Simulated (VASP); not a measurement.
# TbGa2O3 (P-6m2) in VASP: relaxation of cell and atoms with PBE

Aim: the relaxation of cell and atoms of TbGa2O3 with PBE.

All numbers are computed with VASP 6.6.1; they aren't measurements. Logs are shortened: lines on timing, memory, paths and dates and some standing lists are left out, and cuts for length are marked.

## Step 1: The cell of the first run

It takes space group P-6m2 (No. 187, hexagonal). The conventional cell has a = 3.888 Å, b = 3.888 Å, c = 7.638 Å, α = 90.00°, β = 90.00°, γ = 120.00°. Within 3.0 Å of Tb (site symmetry -6m2) lie 3 O at 2.24 Å and 6 Ga at 2.94 Å. Within 3.9 Å of Ga (site symmetry 3m) lie 9 O at 2.94 to 2.96 Å and 3 Tb at 2.94 Å and 8 Ga at 3.79 to 3.89 Å. O (site symmetry -6m2) has 3 O at 2.24 Å and 6 Ga at 2.96 Å within 3.0 Å. Within 3.0 Å of O (site symmetry -6m2) lie 3 Tb at 2.24 Å and 6 Ga at 2.94 Å. O (site symmetry -6m2) has 3 O at 2.24 Å and 6 Ga at 2.96 Å within 3.0 Å.

The cell was built from a structure type or drawn by symmetry, and may not be a known phase.

## Step 2: Relaxation of cell and atoms, PBE

INCAR reads:

```
SYSTEM = TbGa2O3
PREC = Accurate
ENCUT = 600
EDIFF = 1E-7
ISMEAR = 0
SIGMA = 0.2
LREAL = .False.
LASPH = .True.
NELM = 200
ALGO = Normal
ISIF = 3
LWAVE = .False.
LCHARG = .False.
GGA = PE
IBRION = 2
NSW = 36
EDIFFG = -0.08
GGA_COMPAT = .False.
NELMIN = 4
LMAXMIX = 6
```

KPOINTS reads:

```
regular mesh
0
Gamma
  5 5 2
  0 0 0
```

POSCAR reads:

```
TbGa2O3
1.0
    3.8881712400      0.0000000000      0.0000000000
   -1.9440856200      3.3672550700      0.0000000000
    0.0000000000      0.0000000000      7.6375753700
Tb Ga O
1 2 3
Direct
    0.6666666700      0.3333333300      0.0000000000
    0.3333333300      0.6666666700      0.2478150000
    0.3333333300      0.6666666700      0.7521850000
    0.6666666700      0.3333333300      0.5000000000
    0.0000000000      0.0000000000      0.0000000000
    0.0000000000      0.0000000000      0.5000000000
```

Potentials or basis: VASP PAW PBE potentials, release 64 (Tb_3, Ga_d, O), 4f in core.

Launch:

```console
cat potpaw_PBE.64/Tb_3/POTCAR potpaw_PBE.64/Ga_d/POTCAR potpaw_PBE.64/O/POTCAR > POTCAR
mpirun -np 1 vasp_std > vasp.out
```

OUTCAR:

```text
SYSTEM = TbGa2O3
   PREC = Accurate
   ENCUT = 600
   EDIFF = 1E-7
   ISMEAR = 0
   LREAL = .False.
   LASPH = .True.
   NELM = 200
   ISIF = 3
   GGA = PE
   IBRION = 2
   NSW = 36
   EDIFFG = -0.08
   NELMIN = 4

 ion  position               nearest neighbor table
   1  0.667  0.333  0.000-   5 2.24   5 2.24   5 2.24   3 2.94   2 2.94   3 2.94   2 2.94   2 2.94
                             3 2.94
   2  0.333  0.667  0.248-   1 2.94   1 2.94   1 2.94
   3  0.333  0.667  0.752-   1 2.94   1 2.94   1 2.94
   4  0.667  0.333  0.500-
   5  0.000  0.000  0.000-   1 2.24   1 2.24   1 2.24
   6  0.000  0.000  0.500-

  LATTYP: Found a hexagonal cell.
 ALAT       =     3.8881712400
 C/A-ratio  =     1.9643104428

  Lattice vectors:

 A1 = (   3.8881712400,   0.0000000000,   0.0000000000)
 A2 = (  -1.9440856200,   3.3672550700,   0.0000000000)
 A3 = (   0.0000000000,   0.0000000000,   7.6375753700)

Analysis of symmetry for initial positions (statically):
=====================================================================
 Subroutine PRICEL returns:
 Original cell was already a primitive cell.

 Routine SETGRP: Setting up the symmetry group for a
 hexagonal supercell.

 Subroutine GETGRP returns: Found 12 space group operations
 (whereof 12 operations were pure point group operations)
 out of a pool of 24 trial point group operations.

The static configuration has the point symmetry D_3h.

Analysis of symmetry for dynamics (positions and initial velocities):
=====================================================================
 Subroutine PRICEL returns:
 Original cell was already a primitive cell.

 Routine SETGRP: Setting up the symmetry group for a
 hexagonal supercell.

 Subroutine GETGRP returns: Found 12 space group operations
 (whereof 12 operations were pure point group operations)
 out of a pool of 24 trial point group operations.

The dynamic configuration has the point symmetry D_3h.

 Subroutine INISYM returns: Found 12 space group operations
 (whereof 12 operations are pure point group operations),
 and found     1 'primitive' translations

----------------------------------------------------------------------------------------

                                     Primitive cell

  volume of cell :      99.9947

  direct lattice vectors                    reciprocal lattice vectors
     3.888171240  0.000000000  0.000000000     0.257190319  0.148488900  0.000000000
    -1.944085620  3.367255070  0.000000000     0.000000000  0.296977799  0.000000000
     0.000000000  0.000000000  7.637575370     0.000000000  0.000000000  0.130931605

  length of vectors
     3.888171240  3.888171242  7.637575370     0.296977799  0.296977799  0.130931605

  position of ions in fractional coordinates (direct lattice)
     0.666666670  0.333333330  0.000000000
     0.333333330  0.666666670  0.247815000
     0.333333330  0.666666670  0.752185000
     0.666666670  0.333333330  0.500000000
     0.000000000  0.000000000  0.000000000
     0.000000000  0.000000000  0.500000000

  ion indices of the primitive-cell ions
   primitive index   ion index
                 1           1
                 2           2
                 3           3
                 4           4
                 5           5
                 6           6

----------------------------------------------------------------------------------------

 KPOINTS: regular mesh

Automatic generation of k-mesh.
 Grid dimensions read from file:
 generate k-points for:    5    5    2

 Generating k-lattice:

  Cartesian coordinates                     Fractional coordinates (reciprocal lattice)
     0.051438064  0.029697780  0.000000000     0.200000000 -0.000000000  0.000000000
     0.000000000  0.059395560  0.000000000     0.000000000  0.200000000  0.000000000
     0.000000000  0.000000000  0.065465802     0.000000000  0.000000000  0.500000000

  Length of vectors
     0.059395560  0.059395560  0.065465802

  Shift w.r.t. Gamma in fractional coordinates (k-lattice)
     0.000000000  0.000000000  0.000000000

 Subroutine IBZKPT returns following result:
 ===========================================

 Found     10 irreducible k-points:

 Following reciprocal coordinates:
            Coordinates               Weight
  0.000000  0.000000  0.000000      1.000000
  0.200000  0.000000  0.000000      6.000000
  0.400000 -0.000000  0.000000      6.000000
  0.200000  0.200000  0.000000      6.000000
  0.400000  0.200000  0.000000      6.000000
  0.000000  0.000000  0.500000      1.000000
  0.200000  0.000000  0.500000      6.000000
  0.400000 -0.000000  0.500000      6.000000
  0.200000  0.200000  0.500000      6.000000
  0.400000  0.200000  0.500000      6.000000
   k-points           NKPTS =     10   k-points in BZ     NKDIM =     10   number of bands    NBANDS=     31
   number of dos      NEDOS =    301   number of ions     NIONS =      6
   total plane-waves  NPLWV =  65536
   dimension x,y,z NGX =    32 NGY =   32 NGZ =   64
   dimension x,y,z NGXF=    64 NGYF=   64 NGZF=  128
   ions per type =               1   2   3
   NGX,Y,Z   is equivalent  to a cutoff of  13.68, 13.68, 13.93 a.u.
   NGXF,Y,Z  is equivalent  to a cutoff of  27.36, 27.36, 27.86 a.u.
 SYSTEM =  TbGa2O3
   PREC   = accura    normal or accurate (medium, high low for compatibility)
   ISTART =      0    job   : 0-new  1-cont  2-samecut
   ICHARG =      2    charge: 1-file 2-atom 10-const
   ISPIN  =      1    spin polarized calculation?
   LNONCOLLINEAR =      F non collinear calculations
   LSORBIT =      F    spin-orbit coupling
   LASPH  =      T    aspherical Exc in radial PAW
   ENCUT  =  600.0 eV  44.10 Ry    6.64 a.u.   7.77  7.77 15.25*2*pi/ulx,y,z
   NELM   =    200;   NELMIN=  4; NELMDL= -5     # of ELM steps
   EDIFF  = 0.1E-06   stopping-criterion for ELM
   LREAL  =      F    real-space projection
   EDIFFG = -.8E-01   stopping-criterion for IOM
   NSW    =     36    number of steps for IOM
   IBRION =      2    ionic relax: 0-MD 1-quasi-New 2-CG
   NFREE  =      1    steps in history (QN), initial steepest desc. (CG)
   ISIF   =      3    stress and relaxation
   ISYM   =      2    0-nonsym 1-usesym 2-fastsym
   POTIM  = 0.5000    time-step for ionic-motion
   TEBEG  =    0.0;   TEEND  =   0.0 temperature during run
   PSTRESS=    0.0 pullay stress
   NELECT =      53.0000    total number of electrons
   NUPDOWN=      -1.0000    fix difference up-down
   EMIN   =  10.00;   EMAX   =-10.00  energy-range for DOS
   EFERMI =   0.00;   METHOD = LEGACY
   ISMEAR =     0;   SIGMA  =   0.20  broadening in eV -4-tet -1-fermi 0-gaus
   EFERMI_NEDOS =   21; number of points for ismear=-14 and -15
   IALGO  =     38    algorithm
   IMIX   =      4    mixing-type and parameters
     AMIX     =   0.40;   BMIX     =  1.00
     AMIX_MAG =   1.60;   BMIX_MAG =  1.00
  volume/ion in A,a.u.               =      16.67       112.47
  Fermi-wavevector in a.u.,A,eV,Ry     =   1.324874  2.503648 23.882175  1.755290
  Thomas-Fermi vector in A             =   2.454376
   LORBIT       =      0    0 simple, 1 ext, 2 COOP (PROOUT), +10 PAW based schemes
   GGA     = PE    functional components
   LHFCALC =     F    Hartree Fock is set to
   AEXX    =    0.0000 exact exchange contribution
   IVDW    =     0    specifies the selected vdW correction
   LEPSILON=     F    determine dielectric tensor
   LRPA    =     F    only Hartree local field effects (RPA)
 conjugate gradient relaxation of ions
 non-spin polarized calculation
 Gauss-broadening in eV      SIGMA  =   0.20
  energy-cutoff  :      600.00
  volume of cell :       99.99
 maximum number of plane-waves:      3378
 NGX is ok and might be reduce to    32
   NGX = 15   NGY = 15   NGZ = 31

--------------------------------------- Ionic step        1  -------------------------------------------

 number of electron      53.0000003 magnetization

 Free energy of the ion-electron system (eV)
  ---------------------------------------------------
  ext. energy  EPLUGINS =         0.00000000
  ---------------------------------------------------
  free energy    TOTEN  =       -27.07135439 eV

  energy without entropy =      -27.03032302  energy(sigma->0) =      -27.05083871

 E-fermi :   3.4703     XC(G=0): -10.2859

 val. band max:        3.2495861055   @ k =   0.4000  -0.0000   0.0000
 cond. band min:       3.5175679979   @ k =   0.2000   0.0000   0.5000
 fundamental gap:      0.2679818923
 Fermi energy:         3.4703426624

 k-point     1 :       0.0000    0.0000    0.0000
  band No.  band energies     occupation
      1     -19.7374      2.00000
      2     -19.4329      2.00000
      3     -19.4329      2.00000
      4     -15.4920      2.00000
      5     -14.3109      2.00000
      6     -12.0456      2.00000
[... 442 lines left out ...]
  FREE ENERGIE OF THE ION-ELECTRON SYSTEM (eV)
  ---------------------------------------------------
  free  energy   TOTEN  =       -29.7332595136 eV

  energy  without entropy=      -29.6674363933  energy(sigma->0) =      -29.70034795

[... ionic steps 4 to 10 ...]

--------------------------------------- Ionic step       11  -------------------------------------------

 number of electron      53.0000006 magnetization

------------------------ aborting loop because EDIFF is reached ----------------------------------------

  FORCE on cell =-STRESS in cart. coord.  units (eV):
  Direction    XX          YY          ZZ          XY          YZ          ZX
  --------------------------------------------------------------------------------------
  -------------------------------------------------------------------------------------
  Total       -0.1820320     -0.1820320     -0.3755457      0.0000000     -0.0000000      0.0000000
  in kB       -3.0297819     -3.0297819     -6.2506689      0.0000000     -0.0000000      0.0000000
  external PRESSURE =      -4.1034109 kB  Pullay stress =       0.0000000 kB
[... 65 lines left out ...]
  energy  without entropy=      -30.8577184742  energy(sigma->0) =      -30.88429836

--------------------------------------- Ionic step       13  -------------------------------------------

 number of electron      53.0000000 magnetization

 Free energy of the ion-electron system (eV)
  ---------------------------------------------------
  ext. energy  EPLUGINS =         0.00000000
  ---------------------------------------------------
  free energy    TOTEN  =       -30.91213514 eV

  energy without entropy =      -30.85909410  energy(sigma->0) =      -30.88561462

 E-fermi :   3.9963     XC(G=0): -10.3956

 val. band max:        3.3587540405   @ k =   0.0000   0.0000   0.0000
 cond. band min:       4.0246299904   @ k =   0.4000  -0.0000   0.5000
 fundamental gap:      0.6658759500
 Fermi energy:         3.9962555422

 k-point     1 :       0.0000    0.0000    0.0000
  band No.  band energies     occupation
      1     -19.0611      2.00000
      2     -18.6962      2.00000
      3     -18.6962      2.00000
      4     -15.4357      2.00000
      5     -14.8133      2.00000
      6     -11.5834      2.00000
[... 362 lines left out ...]
  FREE ENERGIE OF THE ION-ELECTRON SYSTEM (eV)
  ---------------------------------------------------
  free  energy   TOTEN  =       -30.9121351431 eV

  energy  without entropy=      -30.8590940951  energy(sigma->0) =      -30.88561462

 reached required accuracy - stopping structural energy minimisation
```

Wall time 3.7 min (1 thread of Intel Xeon 6975P-C (Granite Rapids), shared host); peak memory 0.3 GiB.

Results:

| Quantity | Value |
| --- | --- |
| Free energy | -30.9121 eV |
| Relaxed volume | 15.93 Å³/atom |
| Relaxed cell | a = 3.734 Å, b = 3.734 Å, c = 7.916 Å, α = 90.00°, β = 90.00°, γ = 120.00° |
| Space group after relaxing (to 0.1 Å) | P-6m2 (No. 187) |
| Energy gained by relaxing | 640.1 meV/atom |
| Ionic steps | 13 |
| Pressure after relaxing | 0.3 GPa |
| Largest force after relaxing | 0.032 eV/Å |
| Band gap on the k mesh | zero (an odd number of electrons rules out a gap without spin polarisation) |

Forces on the atoms (eV/Å):
```
Tb   0.000  0.000  0.000
Ga   0.000  0.000 -0.032
Ga   0.000  0.000  0.032
O    0.000  0.000  0.000
O    0.000  0.000  0.000
O    0.000  0.000  0.000
```

The path:
| step | energy change (eV) | largest force (eV/Å) | pressure (GPa) | volume (Å³) |
| --- | --- | --- | --- | --- |
| 1 | 0.0000 | 3.9851 | -2.89 | 99.99 |
| 2 | -1.5572 | 3.6906 | -3.35 | 95.70 |
| 3 | -2.6619 | 5.3570 | 13.79 | 83.50 |
| 4 | -2.8729 | 2.7657 | -1.09 | 90.93 |
| 5 | -3.5635 | 0.7960 | 3.29 | 87.17 |
| 6 | -3.5720 | 0.0830 | 4.61 | 86.47 |
| 7 | -3.5753 | 0.3614 | 4.11 | 86.73 |
| 8 | -3.7161 | 0.0339 | -1.18 | 93.02 |
| 9 | -3.7193 | 0.1067 | -2.16 | 94.46 |
| 10 | -3.8219 | 0.0598 | -1.18 | 95.63 |
| 11 | -3.8395 | 0.1560 | -0.41 | 96.26 |
| 12 | -3.8395 | 0.1511 | -0.45 | 96.23 |
| 13 | -3.8408 | 0.0319 | 0.29 | 95.57 |

Final structure:
```
CELL_PARAMETERS angstrom
3.73376 0.00000 0.00000
-1.86688 3.23353 0.00000
0.00000 0.00000 7.91573
ATOMIC_POSITIONS crystal
Tb 0.66667 0.33333 0.00000
Ga 0.33333 0.66667 0.34154
Ga 0.33333 0.66667 0.65846
O 0.66667 0.33333 0.50000
O 0.00000 0.00000 0.00000
O 0.00000 0.00000 0.50000
```

Levels at points of the mesh, in eV from the Fermi level:
```tsv
k point	band 24	band 25	band 26	band 27	band 28	band 29
(0.00, 0.00, 0.00)	-1.72	-1.72	-1.25	-0.79	-0.64	2.44
(0.00, 0.00, 0.50)	-2.07	-1.73	-1.73	-1.26	0.75	2.45
```

Caveat: the k points lie up to 0.40 Å⁻¹ apart in the final cell, too coarse for converged energies and pressures of a metal; the electronic state changed during the relaxation; spin-orbit coupling is left out, which moves the levels of the heavy elements; the 4f electrons are frozen in the core, so they carry no moment and show no levels; an odd number of electrons without spin polarisation forces a metal; a magnetic or distorted state may lie lower; the run has no spin polarisation.
